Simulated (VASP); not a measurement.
# TaRu (P4/mmm) in VASP: a series of runs

TaRu is run at these levels: PBEsol; tasks: single point.

Everything below comes from runs of VASP 6.6.1. Logs are shortened: lines on timing, memory, paths and dates and some standing lists are left out, and cuts for length are marked.

## (1) The cell of the first run

Symmetry: P4/mmm, No. 123, tetragonal system. The conventional cell has a = 3.053 Å, b = 3.053 Å, c = 3.389 Å, α = 90.00°, β = 90.00°, γ = 90.00°. Within 3.6 Å of Ta (site symmetry 4/mmm) lie 8 Ru at 2.74 Å and 6 Ta at 3.05 to 3.39 Å. Within 3.6 Å of Ru (site symmetry 4/mmm) lie 8 Ta at 2.74 Å and 6 Ru at 3.05 to 3.39 Å.

## (2) Single point, PBEsol

INCAR reads:

```
PREC     = Accurate       # precision mode
ENCUT    = 520            # plane-wave cutoff, eV
EDIFF    = 1E-7           # SCF threshold, eV
ISMEAR   = 0              # smearing method
SIGMA    = 0.15           # smearing width, eV
LREAL    = F              # projectors in reciprocal space
LASPH    = T              # aspherical terms in the spheres
NELM     = 100            # most SCF steps
ALGO     = Fast           # electronic algorithm
ISIF     = 2              # what is computed and relaxed
LWAVE    = F              # write WAVECAR
LCHARG   = F              # write CHGCAR
GGA      = PS             # functional
NBANDS   = 20             # bands
```

KPOINTS reads:

```
Automatic mesh
0
Gamma
  16 16 14
```

POSCAR reads:

```
TaRu
1.0
    3.0530000000      0.0000000000      0.0000000000
    0.0000000000      3.0530000000      0.0000000000
    0.0000000000      0.0000000000      3.3890000000
Ta Ru
1 1
Direct
    0.5000000000      0.5000000000      0.5000000000
    0.0000000000      0.0000000000      0.0000000000
```

Potentials or basis: VASP PAW PBE potentials, release 64 (Ta_pv, Ru_pv).

On the command line:

```
> cat potpaw_PBE.64/Ta_pv/POTCAR potpaw_PBE.64/Ru_pv/POTCAR > POTCAR
> mpirun -np 1 vasp_std > vasp.out
```

OUTCAR:

```text
PREC = Accurate
   ENCUT = 520
   EDIFF = 1E-7
   ISMEAR = 0
   LREAL = F
   LASPH = T
   NELM = 100
   ISIF = 2
   GGA = PS

 ion  position               nearest neighbor table
   1  0.500  0.500  0.500-   2 2.74   2 2.74   2 2.74   2 2.74   2 2.74   2 2.74   2 2.74   2 2.74

   2  0.000  0.000  0.000-   1 2.74   1 2.74   1 2.74   1 2.74   1 2.74   1 2.74   1 2.74   1 2.74

  LATTYP: Found a simple tetragonal cell.
 ALAT       =     3.0530000000
 C/A-ratio  =     1.1100556829

  Lattice vectors:

 A1 = (   3.0530000000,   0.0000000000,   0.0000000000)
 A2 = (   0.0000000000,   3.0530000000,   0.0000000000)
 A3 = (   0.0000000000,   0.0000000000,   3.3890000000)

Analysis of symmetry for initial positions (statically):
=====================================================================
 Subroutine PRICEL returns:
 Original cell was already a primitive cell.

 Routine SETGRP: Setting up the symmetry group for a
 simple tetragonal supercell.

 Subroutine GETGRP returns: Found 16 space group operations
 (whereof 16 operations were pure point group operations)
 out of a pool of 16 trial point group operations.

The static configuration has the point symmetry D_4h.

Analysis of symmetry for dynamics (positions and initial velocities):
=====================================================================
 Subroutine PRICEL returns:
 Original cell was already a primitive cell.

 Routine SETGRP: Setting up the symmetry group for a
 simple tetragonal supercell.

 Subroutine GETGRP returns: Found 16 space group operations
 (whereof 16 operations were pure point group operations)
 out of a pool of 16 trial point group operations.

The dynamic configuration has the point symmetry D_4h.

 Subroutine INISYM returns: Found 16 space group operations
 (whereof 16 operations are pure point group operations),
 and found     1 'primitive' translations

----------------------------------------------------------------------------------------

                                     Primitive cell

  volume of cell :      31.5882

  direct lattice vectors                    reciprocal lattice vectors
     3.053000000  0.000000000  0.000000000     0.327546675  0.000000000  0.000000000
     0.000000000  3.053000000  0.000000000     0.000000000  0.327546675  0.000000000
     0.000000000  0.000000000  3.389000000     0.000000000  0.000000000  0.295072293

  length of vectors
     3.053000000  3.053000000  3.389000000     0.327546675  0.327546675  0.295072293

  position of ions in fractional coordinates (direct lattice)
     0.500000000  0.500000000  0.500000000
     0.000000000  0.000000000  0.000000000

  ion indices of the primitive-cell ions
   primitive index   ion index
                 1           1
                 2           2

----------------------------------------------------------------------------------------

 KPOINTS: Automatic mesh

Automatic generation of k-mesh.
 Grid dimensions read from file:
 generate k-points for:   16   16   14

 Generating k-lattice:

  Cartesian coordinates                     Fractional coordinates (reciprocal lattice)
     0.020471667  0.000000000  0.000000000     0.062500000  0.000000000  0.000000000
     0.000000000  0.020471667  0.000000000     0.000000000  0.062500000  0.000000000
     0.000000000  0.000000000  0.021076592     0.000000000  0.000000000  0.071428571

  Length of vectors
     0.020471667  0.020471667  0.021076592

  Shift w.r.t. Gamma in fractional coordinates (k-lattice)
     0.000000000  0.000000000  0.000000000

 Subroutine IBZKPT returns following result:
 ===========================================

 Found    360 irreducible k-points:

 Following reciprocal coordinates:
            Coordinates               Weight
  0.000000  0.000000  0.000000      1.000000
  0.062500  0.000000  0.000000      4.000000
  0.125000  0.000000  0.000000      4.000000
  0.187500  0.000000  0.000000      4.000000
  0.250000  0.000000  0.000000      4.000000
  0.312500  0.000000  0.000000      4.000000
[... 16 lines left out ...]
  0.437500  0.125000  0.000000      8.000000
  0.500000  0.125000  0.000000      4.000000
 [... further k-points ...]
   k-points           NKPTS =    360   k-points in BZ     NKDIM =    360   number of bands    NBANDS=     20
   number of dos      NEDOS =    301   number of ions     NIONS =      2
   total plane-waves  NPLWV =  16128
   dimension x,y,z NGX =    24 NGY =   24 NGZ =   28
   dimension x,y,z NGXF=    48 NGYF=   48 NGZF=   56
   ions per type =               1   1
   NGX,Y,Z   is equivalent  to a cutoff of  13.07, 13.07, 13.74 a.u.
   NGXF,Y,Z  is equivalent  to a cutoff of  26.14, 26.14, 27.47 a.u.
 SYSTEM =  unknown system
   PREC   = accura    normal or accurate (medium, high low for compatibility)
   ISTART =      0    job   : 0-new  1-cont  2-samecut
   ICHARG =      2    charge: 1-file 2-atom 10-const
   ISPIN  =      1    spin polarized calculation?
   LNONCOLLINEAR =      F non collinear calculations
   LSORBIT =      F    spin-orbit coupling
   LASPH  =      T    aspherical Exc in radial PAW
   ENCUT  =  520.0 eV  38.22 Ry    6.18 a.u.   5.68  5.68  6.30*2*pi/ulx,y,z
   NELM   =    100;   NELMIN=  2; NELMDL= -5     # of ELM steps
   EDIFF  = 0.1E-06   stopping-criterion for ELM
   LREAL  =      F    real-space projection
   EDIFFG = 0.1E-05   stopping-criterion for IOM
   NSW    =      0    number of steps for IOM
   IBRION =     -1    ionic relax: 0-MD 1-quasi-New 2-CG
   NFREE  =      0    steps in history (QN), initial steepest desc. (CG)
   ISIF   =      2    stress and relaxation
   ISYM   =      2    0-nonsym 1-usesym 2-fastsym
   POTIM  = 0.5000    time-step for ionic-motion
   TEBEG  =    0.0;   TEEND  =   0.0 temperature during run
   PSTRESS=    0.0 pullay stress
   NELECT =      25.0000    total number of electrons
   NUPDOWN=      -1.0000    fix difference up-down
   EMIN   =  10.00;   EMAX   =-10.00  energy-range for DOS
   EFERMI =   0.00;   METHOD = LEGACY
   ISMEAR =     0;   SIGMA  =   0.15  broadening in eV -4-tet -1-fermi 0-gaus
   EFERMI_NEDOS =   21; number of points for ismear=-14 and -15
   IALGO  =     68    algorithm
   IMIX   =      4    mixing-type and parameters
     AMIX     =   0.40;   BMIX     =  1.00
     AMIX_MAG =   1.60;   BMIX_MAG =  1.00
  volume/ion in A,a.u.               =      15.79       106.58
  Fermi-wavevector in a.u.,A,eV,Ry     =   1.514304  2.861620 31.199751  2.293117
  Thomas-Fermi vector in A             =   2.623980
   LORBIT       =      0    0 simple, 1 ext, 2 COOP (PROOUT), +10 PAW based schemes
   GGA     = PS    functional components
   LHFCALC =     F    Hartree Fock is set to
   AEXX    =    0.0000 exact exchange contribution
   IVDW    =     0    specifies the selected vdW correction
   LEPSILON=     F    determine dielectric tensor
   LRPA    =     F    only Hartree local field effects (RPA)
 non-spin polarized calculation
 RMM-DIIS sequential band-by-band and
 Gauss-broadening in eV      SIGMA  =   0.15
  energy-cutoff  :      520.00
  volume of cell :       31.59
 maximum number of plane-waves:       870
 NGX is ok and might be reduce to    24
   NGX = 11   NGY = 11   NGZ = 13

 number of electron      25.0000007 magnetization

 Free energy of the ion-electron system (eV)
  ---------------------------------------------------
  ext. energy  EPLUGINS =         0.00000000
  ---------------------------------------------------
  free energy    TOTEN  =       -23.29963488 eV

  energy without entropy =      -23.27792076  energy(sigma->0) =      -23.28877782

 E-fermi :   9.2114     XC(G=0): -13.4027

 val. band max:        9.2078242054   @ k =   0.3750   0.0625   0.3571
 cond. band min:       9.2117993138   @ k =   0.1875   0.0625   0.3571
 fundamental gap:      0.0039751084
 Fermi energy:         9.2114144879

 k-point     1 :       0.0000    0.0000    0.0000
  band No.  band energies     occupation
      1     -33.7086      2.00000
      2     -33.6693      2.00000
      3     -33.6693      2.00000
      4     -25.6097      2.00000
      5     -25.4738      2.00000
      6     -25.4738      2.00000
[... 12 lines left out ...]
     19      18.5426      0.00000
     20      18.5426      0.00000

 k-point     2 :       0.0625    0.0000    0.0000
  band No.  band energies     occupation
      1     -33.7074      2.00000
      2     -33.6751      2.00000
      3     -33.6684      2.00000
      4     -25.6096      2.00000
      5     -25.4925      2.00000
      6     -25.4731      2.00000
[... 12 lines left out ...]
     19      18.2065      0.00000
     20      18.9150      0.00000

 k-point     3 :       0.1250    0.0000    0.0000
  band No.  band energies     occupation
      1     -33.7042      2.00000
      2     -33.6917      2.00000
      3     -33.6661      2.00000
      4     -25.6093      2.00000
      5     -25.5453      2.00000
      6     -25.4713      2.00000
[... 12 lines left out ...]
     19      17.5905      0.00000
     20      19.8531      0.00000

 k-point     4 :       0.1875    0.0000    0.0000
  band No.  band energies     occupation
      1     -33.7165      2.00000
      2     -33.6993      2.00000
      3     -33.6625      2.00000
      4     -25.6235      2.00000
      5     -25.6087      2.00000
      6     -25.4684      2.00000
[... 12 lines left out ...]
     19      18.9782      0.00000
     20      21.0997      0.00000

 k-point     5 :       0.2500    0.0000    0.0000
  band No.  band energies     occupation
      1     -33.7456      2.00000
      2     -33.6936      2.00000
      3     -33.6583      2.00000
      4     -25.7145      2.00000
      5     -25.6081      2.00000
      6     -25.4651      2.00000
[... 12 lines left out ...]
     19      19.6882      0.00000
     20      20.4314      0.00000
[... 353 lines left out ...]
      6     -25.5238      2.00000
[... 12 lines left out ...]
     19      21.8438      0.00000
     20      21.9715      0.00000

 k-point    22 :       0.3750    0.1250    0.0000
  band No.  band energies     occupation
      1     -33.7990      2.00000
      2     -33.6802      2.00000
      3     -33.6761      2.00000
      4     -25.8664      2.00000
      5     -25.6007      2.00000
      6     -25.5194      2.00000
[... 12 lines left out ...]
     19      19.6863      0.00000
     20      22.5156      0.00000

 k-point    23 :       0.4375    0.1250    0.0000
  band No.  band energies     occupation
      1     -33.8156      2.00000
      2     -33.6771      2.00000
      3     -33.6742      2.00000
      4     -25.9146      2.00000
      5     -25.5997      2.00000
      6     -25.5163      2.00000
[... 12 lines left out ...]
     19      19.6862      0.00000
     20      22.7539      0.00000

 k-point    24 :       0.5000    0.1250    0.0000
  band No.  band energies     occupation
      1     -33.8215      2.00000
      2     -33.6760      2.00000
      3     -33.6735      2.00000
      4     -25.9314      2.00000
      5     -25.5993      2.00000
      6     -25.5153      2.00000
[... 12 lines left out ...]
     19      19.6861      0.00000
     20      22.8507      0.00000

 [... further k-points ...]

------------------------ aborting loop because EDIFF is reached ----------------------------------------

  FORCE on cell =-STRESS in cart. coord.  units (eV):
  Direction    XX          YY          ZZ          XY          YZ          ZX
  --------------------------------------------------------------------------------------
  -------------------------------------------------------------------------------------
  Total       -1.1020209     -1.1020209     -0.7820845      0.0000000      0.0000000      0.0000000
  in kB      -55.8952953    -55.8952953    -39.6678860      0.0000000      0.0000000      0.0000000
  external PRESSURE =     -50.4861589 kB  Pullay stress =       0.0000000 kB

 VOLUME and BASIS-vectors are now :
 -----------------------------------------------------------------------------
  energy-cutoff  :      520.00
  volume of cell :       31.59
      direct lattice vectors                 reciprocal lattice vectors
     3.053000000  0.000000000  0.000000000     0.327546675  0.000000000  0.000000000
     0.000000000  3.053000000  0.000000000     0.000000000  0.327546675  0.000000000
     0.000000000  0.000000000  3.389000000     0.000000000  0.000000000  0.295072293

 POSITION                                       TOTAL-FORCE (eV/Angst)
 -----------------------------------------------------------------------------------
      1.52650      1.52650      1.69450         0.000000      0.000000      0.000000
      0.00000      0.00000      0.00000         0.000000      0.000000      0.000000
 -----------------------------------------------------------------------------------
    total drift:                                0.000000      0.000000     -0.000000

  FREE ENERGIE OF THE ION-ELECTRON SYSTEM (eV)
  ---------------------------------------------------
  free  energy   TOTEN  =       -23.2996348756 eV

  energy  without entropy=      -23.2779207621  energy(sigma->0) =      -23.28877782
```

Wall time 1.8 min (1 thread of AMD EPYC 9R45 (Zen 5), shared host); peak memory 0.3 GiB.

What came out:

| Property | Result |
| --- | --- |
| Free energy | -23.2996 eV |
| Pressure | -5.0 GPa |
| Band gap on the k mesh | zero (an odd number of electrons rules out a gap without spin polarisation) |

Stress tensor (GPa, compression positive):
```
-5.59  0.00  0.00
 0.00 -5.59  0.00
 0.00  0.00 -3.97
```

Caveat: the cell stands under tension; the PAW data sets were made with another functional, which shifts forces and pressure a little; spin-orbit coupling is left out, which moves the levels of the heavy elements.

(Part 1 of 2 ends here.)
